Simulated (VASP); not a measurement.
# ZnNi3 (Pm-3m) in VASP: notebook

Runs on ZnNi3. Level: PBEsol. Tasks: single point.

All numbers are computed with VASP 6.6.1; they aren't measurements. Logs are shortened: lines on timing, memory, paths and dates and some standing lists are left out, and cuts for length are marked.

### 1 The cell of the first run

The structure is cubic, space group Pm-3m (No. 221). Conventional cell: a = 3.531 Å, b = 3.531 Å, c = 3.531 Å, α = 90.00°, β = 90.00°, γ = 90.00°. Within 3.3 Å of Zn (site symmetry m-3m) lie 12 Ni at 2.50 Å. Within 3.3 Å of Ni (site symmetry 4/mmm) lie 4 Zn at 2.50 Å and 8 Ni at 2.50 Å.

### 2 Single point, PBEsol, collinear spin, ferromagnetic start

INCAR reads:

```
  PREC = Accurate
  ENCUT = 520
  EDIFF = 1E-6
  ISMEAR = -1
  SIGMA = 0.1
  LREAL = F
  LASPH = T
  NELM = 150
  ALGO = Normal
  ISIF = 2
  LWAVE = F
  LCHARG = F
  ISPIN = 2
  MAGMOM = 0.08 1.08 1.08 1.08
  LORBIT = 11
  NUPDOWN = 3.2
  LMAXMIX = 4
  GGA = PS
  NBANDS = 33
```

KPOINTS reads:

```
regular mesh
0
Gamma
  6 6 6
```

POSCAR reads:

```
ZnNi3
1.0
    3.5314670000      0.0000000000      0.0000000000
    0.0000000000      3.5314670000      0.0000000000
    0.0000000000      0.0000000000      3.5314670000
Zn Ni
1 3
Direct
    0.0000000000      0.0000000000      0.0000000000
    0.0000000000      0.5000000000      0.5000000000
    0.5000000000      0.0000000000      0.5000000000
    0.5000000000      0.5000000000      0.0000000000
```

Potentials or basis: VASP PAW PBE potentials, release 64 (Zn, Ni).

The run is started by

```bash
> cat potpaw_PBE.64/Zn/POTCAR potpaw_PBE.64/Ni/POTCAR > POTCAR
> mpirun -np 1 vasp_std > vasp.out
```

OUTCAR:

```text
PREC = Accurate
   ENCUT = 520
   EDIFF = 1E-6
   ISMEAR = -1
   LREAL = F
   LASPH = T
   NELM = 150
   ISIF = 2
   ISPIN = 2
   LORBIT = 11
   NUPDOWN = 3.2
   GGA = PS

 ion  position               nearest neighbor table
   1  0.000  0.000  0.000-   2 2.50   3 2.50   4 2.50   2 2.50   3 2.50   2 2.50   4 2.50   2 2.50
                             3 2.50   4 2.50   3 2.50   4 2.50
   2  0.000  0.500  0.500-   1 2.50   3 2.50   4 2.50   1 2.50   4 2.50   1 2.50   3 2.50   1 2.50
                             3 2.50   4 2.50   4 2.50   3 2.50
   3  0.500  0.000  0.500-   1 2.50   2 2.50   4 2.50   1 2.50   4 2.50   2 2.50   4 2.50   4 2.50
                             1 2.50   2 2.50   1 2.50   2 2.50
   4  0.500  0.500  0.000-   1 2.50   2 2.50   3 2.50   2 2.50   3 2.50   1 2.50   3 2.50   3 2.50
                             1 2.50   2 2.50   2 2.50   1 2.50

  LATTYP: Found a simple cubic cell.
 ALAT       =     3.5314670000

  Lattice vectors:

 A1 = (   3.5314670000,   0.0000000000,   0.0000000000)
 A2 = (   0.0000000000,   3.5314670000,   0.0000000000)
 A3 = (   0.0000000000,   0.0000000000,   3.5314670000)

Analysis of symmetry for initial positions (statically):
=====================================================================
 Subroutine PRICEL returns:
 Original cell was already a primitive cell.

 Routine SETGRP: Setting up the symmetry group for a
 simple cubic supercell.

 Subroutine GETGRP returns: Found 48 space group operations
 (whereof 48 operations were pure point group operations)
 out of a pool of 48 trial point group operations.

The static configuration has the point symmetry O_h .

Analysis of symmetry for dynamics (positions and initial velocities):
=====================================================================
 Subroutine PRICEL returns:
 Original cell was already a primitive cell.

 Routine SETGRP: Setting up the symmetry group for a
 simple cubic supercell.

 Subroutine GETGRP returns: Found 48 space group operations
 (whereof 48 operations were pure point group operations)
 out of a pool of 48 trial point group operations.

The dynamic configuration has the point symmetry O_h .

Analysis of structural, dynamic, and magnetic symmetry:
=====================================================================
 Subroutine PRICEL returns:
 Original cell was already a primitive cell.

 Routine SETGRP: Setting up the symmetry group for a
 simple cubic supercell.

 Subroutine GETGRP returns: Found 48 space group operations
 (whereof 48 operations were pure point group operations)
 out of a pool of 48 trial point group operations.
[... 127 lines left out ...]
   AEXX    =    0.0000 exact exchange contribution
   IVDW    =     0    specifies the selected vdW correction
   LEPSILON=     F    determine dielectric tensor
   LRPA    =     F    only Hartree local field effects (RPA)
 spin polarized calculation
  energy-cutoff  :      520.00
  volume of cell :       44.04
 maximum number of plane-waves:      1213
 NGX is ok and might be reduce to    28
   NGX = 13   NGY = 13   NGZ = 13

 number of electron      42.0000005 magnetization       3.2000035

 Free energy of the ion-electron system (eV)
  ---------------------------------------------------
  ext. energy  EPLUGINS =         0.00000000
  ---------------------------------------------------
  free energy    TOTEN  =       -19.69568375 eV

  energy without entropy =      -19.53016505  energy(sigma->0) =      -19.61292440

 E-fermi :   7.4880     XC(G=0): -13.4066

 val. band max:        9.0313579351   @ k =   0.1667   0.1667   0.1667
 cond. band min:       7.4885506246   @ k =   0.3333   0.1667   0.0000
 fundamental gap:     -1.5428073105
 Fermi energy:         9.2155329032

 spin component 1

 k-point     1 :       0.0000    0.0000    0.0000
  band No.  band energies     occupation
      1      -2.0965      1.00000
      2       0.5251      1.00000
      3       0.5251      1.00000
      4       0.8571      1.00000
      5       0.8571      1.00000
      6       0.8571      1.00000
[... 709 lines left out ...]
     32      29.6536      0.00000
     33      30.2099      0.00000
 Fermi energy:         7.4879883613

 spin component 2

 k-point     1 :       0.0000    0.0000    0.0000
  band No.  band energies     occupation
      1      -1.8614      1.00000
      2       0.6471      1.00000
      3       0.6471      1.00000
      4       0.9628      1.00000
      5       0.9628      1.00000
      6       0.9628      1.00000
[... 709 lines left out ...]
     32      29.8321      0.00000
     33      30.4292      0.00000

------------------------ aborting loop because EDIFF is reached ----------------------------------------

  FORCE on cell =-STRESS in cart. coord.  units (eV):
  Direction    XX          YY          ZZ          XY          YZ          ZX
  --------------------------------------------------------------------------------------
  -------------------------------------------------------------------------------------
  Total        1.0306338      1.0306338      1.0306338     -0.0000000     -0.0000000      0.0000000
  in kB       37.4929395     37.4929395     37.4929395     -0.0000000     -0.0000000      0.0000000
  external PRESSURE =      37.4929395 kB  Pullay stress =       0.0000000 kB

 VOLUME and BASIS-vectors are now :
 -----------------------------------------------------------------------------
  energy-cutoff  :      520.00
  volume of cell :       44.04
      direct lattice vectors                 reciprocal lattice vectors
     3.531467000  0.000000000  0.000000000     0.283168440  0.000000000  0.000000000
     0.000000000  3.531467000  0.000000000     0.000000000  0.283168440  0.000000000
     0.000000000  0.000000000  3.531467000     0.000000000  0.000000000  0.283168440

 POSITION                                       TOTAL-FORCE (eV/Angst)
 -----------------------------------------------------------------------------------
      0.00000      0.00000      0.00000         0.000000      0.000000      0.000000
      0.00000      1.76573      1.76573         0.000000      0.000000      0.000000
      1.76573      0.00000      1.76573         0.000000      0.000000      0.000000
      1.76573      1.76573      0.00000         0.000000      0.000000      0.000000
 -----------------------------------------------------------------------------------
    total drift:                                0.000000      0.000000      0.000000

  FREE ENERGIE OF THE ION-ELECTRON SYSTEM (eV)
  ---------------------------------------------------
  free  energy   TOTEN  =       -19.6956837452 eV

  energy  without entropy=      -19.5301650474  energy(sigma->0) =      -19.61292440

 total charge

# of ion       s       p       d       tot
------------------------------------------
    1        0.635   0.647   9.754  11.036
    2        0.499   0.528   8.298   9.325
    3        0.499   0.528   8.298   9.325
    4        0.499   0.528   8.298   9.325
--------------------------------------------------
tot          2.133   2.231  34.648  39.012

 magnetization (x)

# of ion       s       p       d       tot
------------------------------------------
    1        0.023   0.042   0.029   0.094
    2        0.020   0.059   0.912   0.991
    3        0.020   0.059   0.912   0.991
    4        0.020   0.059   0.912   0.991
--------------------------------------------------
tot          0.082   0.220   2.766   3.068
```

OSZICAR:

```text
N       E                     dE             d eps       ncg     rms          rms(c)
DAV:   1     0.271907203306E+03    0.27191E+03   -0.18733E+04  2728   0.192E+03
DAV:   2    -0.200910663269E+01   -0.27392E+03   -0.25679E+03  2640   0.350E+02
DAV:   3    -0.233154372493E+02   -0.21306E+02   -0.20680E+02  2888   0.117E+02
DAV:   4    -0.236588284871E+02   -0.34339E+00   -0.34296E+00  2970   0.158E+01
DAV:   5    -0.236672879053E+02   -0.84594E-02   -0.84589E-02  3719   0.192E+00    0.202E+01
DAV:   6    -0.217896934268E+02    0.18776E+01   -0.25051E+01  3028   0.825E+01    0.148E+01
DAV:   7    -0.197621517821E+02    0.20275E+01   -0.72052E+00  3015   0.784E+01    0.583E+00
DAV:   8    -0.197230817822E+02    0.39070E-01   -0.55640E-01  2985   0.990E+00    0.232E+00
DAV:   9    -0.196990091477E+02    0.24073E-01   -0.43056E-02  3170   0.189E+00    0.867E-01
DAV:  10    -0.196961770783E+02    0.28321E-02   -0.30438E-03  3324   0.721E-01    0.284E-01
DAV:  11    -0.196956794879E+02    0.49759E-03   -0.54250E-04  3583   0.261E-01    0.787E-02
DAV:  12    -0.196956831401E+02   -0.36522E-05   -0.12507E-04  2877   0.131E-01    0.346E-02
DAV:  13    -0.196956837452E+02   -0.60505E-06   -0.55678E-06  3376   0.258E-02
   1 F= -.19695684E+02 E0= -.19612924E+02  d E =-.165519E+00  mag=     3.2000
```

stdout:

```text
POSCAR found type information on POSCAR ZnNi
 POSCAR found :  2 types and       4 ions
 scaLAPACK will be used
 -----------------------------------------------------------------------------
|                                                                             |
|                                                                             |
|     You enforced a specific xc type in the INCAR file but a different       |
|     I HOPE YOU KNOW WHAT YOU ARE DOING!                                     |
|                                                                             |
 -----------------------------------------------------------------------------

 LDA part: xc-table for (Slater+PW92), standard interpolation
 POSCAR, INCAR and KPOINTS ok, starting setup
 FFT: planning ... GRIDC
 FFT: planning ... GRID_SOFT
 FFT: planning ... GRID
 WAVECAR not read
 entering main loop
```

Wall time 25 s (1 thread of Intel Xeon 6975P-C (Granite Rapids), shared host); peak memory 0.19 GiB.

What came out:

* Free energy: -19.6957 eV
* Pressure: 3.7 GPa
* Net moment: 3.20 μB per cell
* Site moments: Zn +0.09; Ni +0.99 μB
* Valence electrons inside the program's atomic spheres: Zn 11.04; Ni 9.32

Caveat: the cell stands under pressure; the PAW data sets were made with another functional, which shifts forces and pressure a little; the total moment is fixed, so each spin has its own Fermi level and the state may be an excited one.

### 3 Single point, PBEsol, collinear spin, ferromagnetic start

Edit INCAR of step 2 so:

```diff
@@ -13,5 +13,5 @@
   ISPIN = 2
-  MAGMOM = 0.08 1.08 1.08 1.08
+  MAGMOM = 0.16 1.39 1.39 1.39
   LORBIT = 11
-  NUPDOWN = 3.2
+  NUPDOWN = 4.3
   LMAXMIX = 4
```

KPOINTS is that of step 2.

POSCAR is that of step 2.

Potentials or basis: VASP PAW PBE potentials, release 64 (Zn, Ni).

The run is started by

```bash
> cat potpaw_PBE.64/Zn/POTCAR potpaw_PBE.64/Ni/POTCAR > POTCAR
> mpirun -np 1 vasp_std > vasp.out
```

It took 32 s on 1 thread of Intel Xeon 6975P-C (Granite Rapids), shared host; peak memory 0.19 GiB.

The run converged. Its results:

```
Free energy                                           : -18.4780 eV
Pressure                                              : 9.1 GPa
Net moment                                            : 4.30 μB per cell
Site moments                                          : Zn +0.19; Ni +1.29 μB
Valence electrons inside the program's atomic spheres : Zn 11.06; Ni 9.30
```

Caveat: the cell stands under pressure; the PAW data sets were made with another functional, which shifts forces and pressure a little; the total moment is fixed, so each spin has its own Fermi level and the state may be an excited one.

### 4 Single point, PBEsol, collinear spin, ferromagnetic start

INCAR reads:

```
ALGO = Normal
EDIFF = 1E-7
ENCUT = 520
GGA = PS
ISIF = 2
ISMEAR = -1
ISPIN = 2
LASPH = T
LCHARG = F
LMAXMIX = 4
LORBIT = 11
LREAL = F
LWAVE = F
MAGMOM = 0.26 1.66 1.66 1.66
NBANDS = 33
NELM = 150
NUPDOWN = 5.4
PREC = Accurate
SIGMA = 0.1
```

KPOINTS reads:

```
k-points
0
Gamma
  6 6 6
```

POSCAR is that of step 3.

The run is started by

```bash
> cat potpaw_PBE.64/Zn/POTCAR potpaw_PBE.64/Ni/POTCAR > POTCAR
> mpirun -np 1 vasp_std > vasp.out
```

Wall time 34 s (1 thread of Intel Xeon 6975P-C (Granite Rapids), shared host); peak memory 0.19 GiB.

It converged, with:

```yaml
Free_energy: -16.5312 eV
Pressure: 15.8 GPa
Net_moment: 5.40 μB per cell
Site_moments: Zn +0.31; Ni +1.56 μB
Valence_electrons_inside_the_program's_atomic_spheres: Zn 11.09; Ni 9.27
```

Caveat: the cell stands under pressure; the PAW data sets were made with another functional, which shifts forces and pressure a little; the total moment is fixed, so each spin has its own Fermi level and the state may be an excited one.

### 5 The runs side by side

```csv
fixed moment (μB),pressure (GPa),moment (μB)
3.2,3.7,3.20
4.3,9.1,4.30
5.4,15.8,5.40
```

Alike in all rows: task single point; level PBEsol; potentials or basis VASP PAW PBE potentials, release 64 (Zn, Ni); spin collinear, ferromagnetic start; cell as given; k mesh 6 × 6 × 6; cutoff (eV) 520; smearing fermi-dirac 0.1 eV.

Caveats: the cell stands under pressure; the PAW data sets were made with another functional, which shifts forces and pressure a little; the total moment is fixed, so each spin has its own Fermi level and the state may be an excited one.

Absolute energies hang on the potentials; compare differences alone.
